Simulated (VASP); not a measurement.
# NbTe (P-6m2) in VASP: further runs

One crystal, NbTe, is run at these levels: PBE; tasks: single point.

Everything below comes from runs of VASP 6.6.1. Logs are shortened: lines on timing, memory, paths and dates and some standing lists are left out, and cuts for length are marked.

## 1. The cell of the first run

Symmetry: P-6m2, No. 187, hexagonal system. The conventional cell has a = 3.677 Å, b = 3.677 Å, c = 3.779 Å, α = 90.00°, β = 90.00°, γ = 120.00°. Nb (site symmetry -6m2) has 6 Te at 2.84 Å as nearest neighbours. Te (site symmetry -6m2) has 6 Nb at 2.84 Å as nearest neighbours.

The cell comes from a database or a generator and needn't be the stable form of this composition.

## 2. Single point, PBE (strained and moved within the space group)

Contents of INCAR:

```
PREC     = Accurate       # precision mode
ENCUT    = 520            # plane-wave cutoff, eV
EDIFF    = 1E-7           # SCF threshold, eV
ISMEAR   = 0              # smearing method
SIGMA    = 0.1            # smearing width, eV
LREAL    = F              # projectors in reciprocal space
LASPH    = T              # aspherical terms in the spheres
NELM     = 100            # most SCF steps
ALGO     = Fast           # electronic algorithm
ISIF     = 2              # what is computed and relaxed
LWAVE    = F              # write WAVECAR
LCHARG   = F              # write CHGCAR
GGA      = PE             # functional
NBANDS   = 16             # bands
```

Contents of KPOINTS:

```
Automatic mesh
0
Gamma
  15 15 12
```

Contents of POSCAR:

```
NbTe
1.0
    3.6765351495      0.0000000000      0.0000000000
   -1.8382675747      3.1839728374      0.0000000000
    0.0000000000      0.0000000000      3.7786606635
Nb Te
1 1
Direct
    0.0000000000      0.0000000000      0.5000000000
    0.6666666700      0.3333333300      0.0000000000
```

Potentials or basis: VASP PAW PBE potentials, release 64 (Nb_sv, Te).

Launch:

```sh
$ cat potpaw_PBE.64/Nb_sv/POTCAR potpaw_PBE.64/Te/POTCAR > POTCAR
$ mpirun -np 1 vasp_std > vasp.out
```

OUTCAR:

```text
PREC = Accurate
   ENCUT = 520
   EDIFF = 1E-7
   ISMEAR = 0
   LREAL = F
   LASPH = T
   NELM = 100
   ISIF = 2
   GGA = PE

 ion  position               nearest neighbor table
   1  0.000  0.000  0.500-   2 2.84   2 2.84   2 2.84   2 2.84   2 2.84   2 2.84
   2  0.667  0.333  0.000-   1 2.84   1 2.84   1 2.84   1 2.84   1 2.84   1 2.84

  LATTYP: Found a hexagonal cell.
 ALAT       =     3.6765351495
 C/A-ratio  =     1.0277776520

  Lattice vectors:

 A1 = (   3.6765351495,   0.0000000000,   0.0000000000)
 A2 = (  -1.8382675747,   3.1839728374,   0.0000000000)
 A3 = (   0.0000000000,   0.0000000000,   3.7786606635)

Analysis of symmetry for initial positions (statically):
=====================================================================
 Subroutine PRICEL returns:
 Original cell was already a primitive cell.

 Routine SETGRP: Setting up the symmetry group for a
 hexagonal supercell.

 Subroutine GETGRP returns: Found 12 space group operations
 (whereof 12 operations were pure point group operations)
 out of a pool of 24 trial point group operations.

The static configuration has the point symmetry D_3h.

Analysis of symmetry for dynamics (positions and initial velocities):
=====================================================================
 Subroutine PRICEL returns:
 Original cell was already a primitive cell.

 Routine SETGRP: Setting up the symmetry group for a
 hexagonal supercell.

 Subroutine GETGRP returns: Found 12 space group operations
 (whereof 12 operations were pure point group operations)
 out of a pool of 24 trial point group operations.

The dynamic configuration has the point symmetry D_3h.

 Subroutine INISYM returns: Found 12 space group operations
 (whereof 12 operations are pure point group operations),
 and found     1 'primitive' translations

----------------------------------------------------------------------------------------

                                     Primitive cell

  volume of cell :      44.2330

  direct lattice vectors                    reciprocal lattice vectors
     3.676535149  0.000000000  0.000000000     0.271995224  0.157036516  0.000000000
    -1.838267575  3.183972837  0.000000000     0.000000000  0.314073031  0.000000000
     0.000000000  0.000000000  3.778660664     0.000000000  0.000000000  0.264644034

  length of vectors
     3.676535149  3.676535149  3.778660664     0.314073031  0.314073031  0.264644034

  position of ions in fractional coordinates (direct lattice)
     0.000000000  0.000000000  0.500000000
     0.666666670  0.333333330  0.000000000

  ion indices of the primitive-cell ions
   primitive index   ion index
                 1           1
                 2           2

----------------------------------------------------------------------------------------

 KPOINTS: Automatic mesh

Automatic generation of k-mesh.
 Grid dimensions read from file:
 generate k-points for:   15   15   12

 Generating k-lattice:

  Cartesian coordinates                     Fractional coordinates (reciprocal lattice)
     0.018133015  0.010469101  0.000000000     0.066666667  0.000000000  0.000000000
     0.000000000  0.020938202  0.000000000     0.000000000  0.066666667  0.000000000
     0.000000000  0.000000000  0.022053669     0.000000000  0.000000000  0.083333333

  Length of vectors
     0.020938202  0.020938202  0.022053669

  Shift w.r.t. Gamma in fractional coordinates (k-lattice)
     0.000000000  0.000000000  0.000000000

 Subroutine IBZKPT returns following result:
 ===========================================

 Found    189 irreducible k-points:

 Following reciprocal coordinates:
            Coordinates               Weight
  0.000000  0.000000  0.000000      1.000000
  0.066667  0.000000  0.000000      6.000000
  0.133333  0.000000  0.000000      6.000000
  0.200000 -0.000000  0.000000      6.000000
  0.266667  0.000000  0.000000      6.000000
  0.333333  0.000000  0.000000      6.000000
[... 16 lines left out ...]
  0.333333  0.200000  0.000000     12.000000
  0.400000  0.200000  0.000000      6.000000
 [... further k-points ...]
   k-points           NKPTS =    189   k-points in BZ     NKDIM =    189   number of bands    NBANDS=     16
   number of dos      NEDOS =    301   number of ions     NIONS =      2
   total plane-waves  NPLWV =  21952
   dimension x,y,z NGX =    28 NGY =   28 NGZ =   28
   dimension x,y,z NGXF=    56 NGYF=   56 NGZF=   56
   ions per type =               1   1
   NGX,Y,Z   is equivalent  to a cutoff of  12.66, 12.66, 12.32 a.u.
   NGXF,Y,Z  is equivalent  to a cutoff of  25.32, 25.32, 24.64 a.u.
 SYSTEM =  unknown system
   PREC   = accura    normal or accurate (medium, high low for compatibility)
   ISTART =      0    job   : 0-new  1-cont  2-samecut
   ICHARG =      2    charge: 1-file 2-atom 10-const
   ISPIN  =      1    spin polarized calculation?
   LNONCOLLINEAR =      F non collinear calculations
   LSORBIT =      F    spin-orbit coupling
   LASPH  =      T    aspherical Exc in radial PAW
   ENCUT  =  520.0 eV  38.22 Ry    6.18 a.u.   6.84  6.84  7.03*2*pi/ulx,y,z
   NELM   =    100;   NELMIN=  2; NELMDL= -5     # of ELM steps
   EDIFF  = 0.1E-06   stopping-criterion for ELM
   LREAL  =      F    real-space projection
   EDIFFG = 0.1E-05   stopping-criterion for IOM
   NSW    =      0    number of steps for IOM
   IBRION =     -1    ionic relax: 0-MD 1-quasi-New 2-CG
   NFREE  =      0    steps in history (QN), initial steepest desc. (CG)
   ISIF   =      2    stress and relaxation
   ISYM   =      2    0-nonsym 1-usesym 2-fastsym
   POTIM  = 0.5000    time-step for ionic-motion
   TEBEG  =    0.0;   TEEND  =   0.0 temperature during run
   PSTRESS=    0.0 pullay stress
   NELECT =      19.0000    total number of electrons
   NUPDOWN=      -1.0000    fix difference up-down
   EMIN   =  10.00;   EMAX   =-10.00  energy-range for DOS
   EFERMI =   0.00;   METHOD = LEGACY
   ISMEAR =     0;   SIGMA  =   0.10  broadening in eV -4-tet -1-fermi 0-gaus
   EFERMI_NEDOS =   21; number of points for ismear=-14 and -15
   IALGO  =     68    algorithm
   IMIX   =      4    mixing-type and parameters
     AMIX     =   0.40;   BMIX     =  1.00
     AMIX_MAG =   1.60;   BMIX_MAG =  1.00
  volume/ion in A,a.u.               =      22.12       149.25
  Fermi-wavevector in a.u.,A,eV,Ry     =   1.235219  2.334226 20.759314  1.525767
  Thomas-Fermi vector in A             =   2.369878
   LORBIT       =      0    0 simple, 1 ext, 2 COOP (PROOUT), +10 PAW based schemes
   GGA     = PE    functional components
   LHFCALC =     F    Hartree Fock is set to
   AEXX    =    0.0000 exact exchange contribution
   IVDW    =     0    specifies the selected vdW correction
   LEPSILON=     F    determine dielectric tensor
   LRPA    =     F    only Hartree local field effects (RPA)
 non-spin polarized calculation
 RMM-DIIS sequential band-by-band and
 Gauss-broadening in eV      SIGMA  =   0.10
  energy-cutoff  :      520.00
  volume of cell :       44.23
 maximum number of plane-waves:      1218
 NGX is ok and might be reduce to    28
   NGX = 13   NGY = 13   NGZ = 15

 number of electron      18.9999998 magnetization

 Free energy of the ion-electron system (eV)
  ---------------------------------------------------
  ext. energy  EPLUGINS =         0.00000000
  ---------------------------------------------------
  free energy    TOTEN  =       -13.62553321 eV

  energy without entropy =      -13.61825259  energy(sigma->0) =      -13.62189290

 E-fermi :  10.8780     XC(G=0): -11.2455

 val. band max:       10.8730768657   @ k =   0.0000   0.0000   0.0833
 cond. band min:      10.8837145747   @ k =   0.2000   0.1333   0.3333
 fundamental gap:      0.0106377090
 Fermi energy:        10.8780381686

 k-point     1 :       0.0000    0.0000    0.0000
  band No.  band energies     occupation
      1     -44.7069      2.00000
      2     -20.9047      2.00000
      3     -20.6936      2.00000
      4     -20.6936      2.00000
      5      -3.2786      2.00000
      6       7.9276      2.00000
[... 8 lines left out ...]
     15      16.7569      0.00000
     16      17.9819      0.00000

 k-point     2 :       0.0667    0.0000    0.0000
  band No.  band energies     occupation
      1     -44.7065      2.00000
      2     -20.9037      2.00000
      3     -20.6997      2.00000
      4     -20.6951      2.00000
      5      -3.2231      2.00000
      6       7.6434      2.00000
[... 8 lines left out ...]
     15      16.6529      0.00000
     16      18.2204      0.00000

 k-point     3 :       0.1333    0.0000    0.0000
  band No.  band energies     occupation
      1     -44.7053      2.00000
      2     -20.9009      2.00000
      3     -20.7167      2.00000
      4     -20.6991      2.00000
      5      -3.0605      2.00000
      6       7.0663      2.00000
[... 8 lines left out ...]
     15      16.6853      0.00000
     16      18.8920      0.00000

 k-point     4 :       0.2000   -0.0000    0.0000
  band No.  band energies     occupation
      1     -44.7036      2.00000
      2     -20.8966      2.00000
      3     -20.7417      2.00000
      4     -20.7050      2.00000
      5      -2.8032      2.00000
      6       6.3160      2.00000
[... 8 lines left out ...]
     15      17.2178      0.00000
     16      19.2714      0.00000
[... 324 lines left out ...]
 k-point    22 :       0.2667    0.2000    0.0000
  band No.  band energies     occupation
      1     -44.6980      2.00000
      2     -20.8826      2.00000
      3     -20.8048      2.00000
      4     -20.7438      2.00000
      5      -1.7240      2.00000
      6       4.5335      2.00000
[... 8 lines left out ...]
     15      18.6596      0.00000
     16      18.9551      0.00000

 k-point    23 :       0.3333    0.2000    0.0000
  band No.  band energies     occupation
      1     -44.6971      2.00000
      2     -20.8803      2.00000
      3     -20.8131      2.00000
      4     -20.7523      2.00000
      5      -1.4902      2.00000
      6       4.2400      2.00000
[... 8 lines left out ...]
     15      18.3802      0.00000
     16      18.9480      0.00000

 k-point    24 :       0.4000    0.2000    0.0000
  band No.  band energies     occupation
      1     -44.6967      2.00000
      2     -20.8795      2.00000
      3     -20.8159      2.00000
      4     -20.7554      2.00000
      5      -1.4012      2.00000
      6       4.1301      2.00000
[... 8 lines left out ...]
     15      18.1536      0.00000
     16      18.9752      0.00000

 [... further k-points ...]

------------------------ aborting loop because EDIFF is reached ----------------------------------------

  FORCE on cell =-STRESS in cart. coord.  units (eV):
  Direction    XX          YY          ZZ          XY          YZ          ZX
  --------------------------------------------------------------------------------------
  -------------------------------------------------------------------------------------
  Total       -0.3911204     -0.3911204     -1.1812460     -0.0000000      0.0000000      0.0000000
  in kB      -14.1669081    -14.1669081    -42.7863224     -0.0000000      0.0000000      0.0000000
  external PRESSURE =     -23.7067129 kB  Pullay stress =       0.0000000 kB

 VOLUME and BASIS-vectors are now :
 -----------------------------------------------------------------------------
  energy-cutoff  :      520.00
  volume of cell :       44.23
      direct lattice vectors                 reciprocal lattice vectors
     3.676535149  0.000000000  0.000000000     0.271995224  0.157036516  0.000000000
    -1.838267575  3.183972837  0.000000000     0.000000000  0.314073031  0.000000000
     0.000000000  0.000000000  3.778660664     0.000000000  0.000000000  0.264644034

 POSITION                                       TOTAL-FORCE (eV/Angst)
 -----------------------------------------------------------------------------------
      0.00000      0.00000      1.88933        -0.000000      0.000000      0.000000
      1.83827      1.06132      0.00000         0.000000      0.000000      0.000000
 -----------------------------------------------------------------------------------
    total drift:                               -0.000004      0.000002      0.000000

  FREE ENERGIE OF THE ION-ELECTRON SYSTEM (eV)
  ---------------------------------------------------
  free  energy   TOTEN  =       -13.6255332076 eV

  energy  without entropy=      -13.6182525875  energy(sigma->0) =      -13.62189290
```

Wall time 80 s (1 thread of Intel Xeon 6975P-C (Granite Rapids), shared host); peak memory 0.26 GiB.

What came out:

```yaml
Free_energy: -13.6255 eV
Pressure: -2.4 GPa
Band_gap_on_the_k_mesh: none (metal or under the smearing width)
```

## 3. Single point, PBE (strained and moved within the space group)

Contents of INCAR:

```
SYSTEM = NbTe
PREC     = Accurate       ! precision mode
ENCUT    = 520            ! plane-wave cutoff, eV
EDIFF    = 1E-6           ! SCF threshold, eV
ISMEAR   = 0              ! smearing method
SIGMA    = 0.1            ! smearing width, eV
LREAL    = .FALSE.        ! projectors in reciprocal space
LASPH    = .TRUE.         ! aspherical terms in the spheres
NELM     = 100            ! most SCF steps
ALGO     = Fast           ! electronic algorithm
ISIF     = 2              ! what is computed and relaxed
LWAVE    = .FALSE.        ! write WAVECAR
LCHARG   = .FALSE.        ! write CHGCAR
GGA      = PE             ! functional
NBANDS   = 16             ! bands
```

Contents of KPOINTS:

```
Automatic mesh
0
G
  15 15 12
  0 0 0
```

Contents of POSCAR:

```
NbTe
1.0
    3.6824599085      0.0000000000      0.0000000000
   -1.8412299542      3.1891038292      0.0000000000
    0.0000000000      0.0000000000      3.6183319061
Nb Te
1 1
Direct
    0.0000000000      0.0000000000      0.5000000000
    0.6666666700      0.3333333300      0.0000000000
```

Potentials or basis: VASP PAW PBE potentials, release 64 (Nb_sv, Te).

Launch:

```sh
$ cat potpaw_PBE.64/Nb_sv/POTCAR potpaw_PBE.64/Te/POTCAR > POTCAR
$ mpirun -np 1 vasp_std > vasp.out
```

Run time: 2.9 min. Hardware: 1 thread of Intel Xeon Platinum 8375C at 2.90GHz (Ice Lake), shared host; peak memory 0.26 GiB.

Results (log left out):

```yaml
Free_energy: -13.6184 eV
Pressure: 3.6 GPa
Band_gap_on_the_k_mesh: none (metal or under the smearing width)
```

Stress tensor (GPa, compression positive):
```
2.46 0.00 0.00
0.00 2.46 0.00
0.00 0.00 5.92
```

Levels at points of the mesh, in eV from the Fermi level:
```csv
k point,band 8,band 9,band 10,band 11,band 12,band 13
"(0.00, 0.00, 0.00)",-3.09,-2.14,0.19,0.19,2.62,2.62
"(0.00, 0.00, 0.50)",-2.71,-1.00,-1.00,0.91,1.71,1.71
```

Spin-orbit coupling is left out, which matters for the levels of Te.
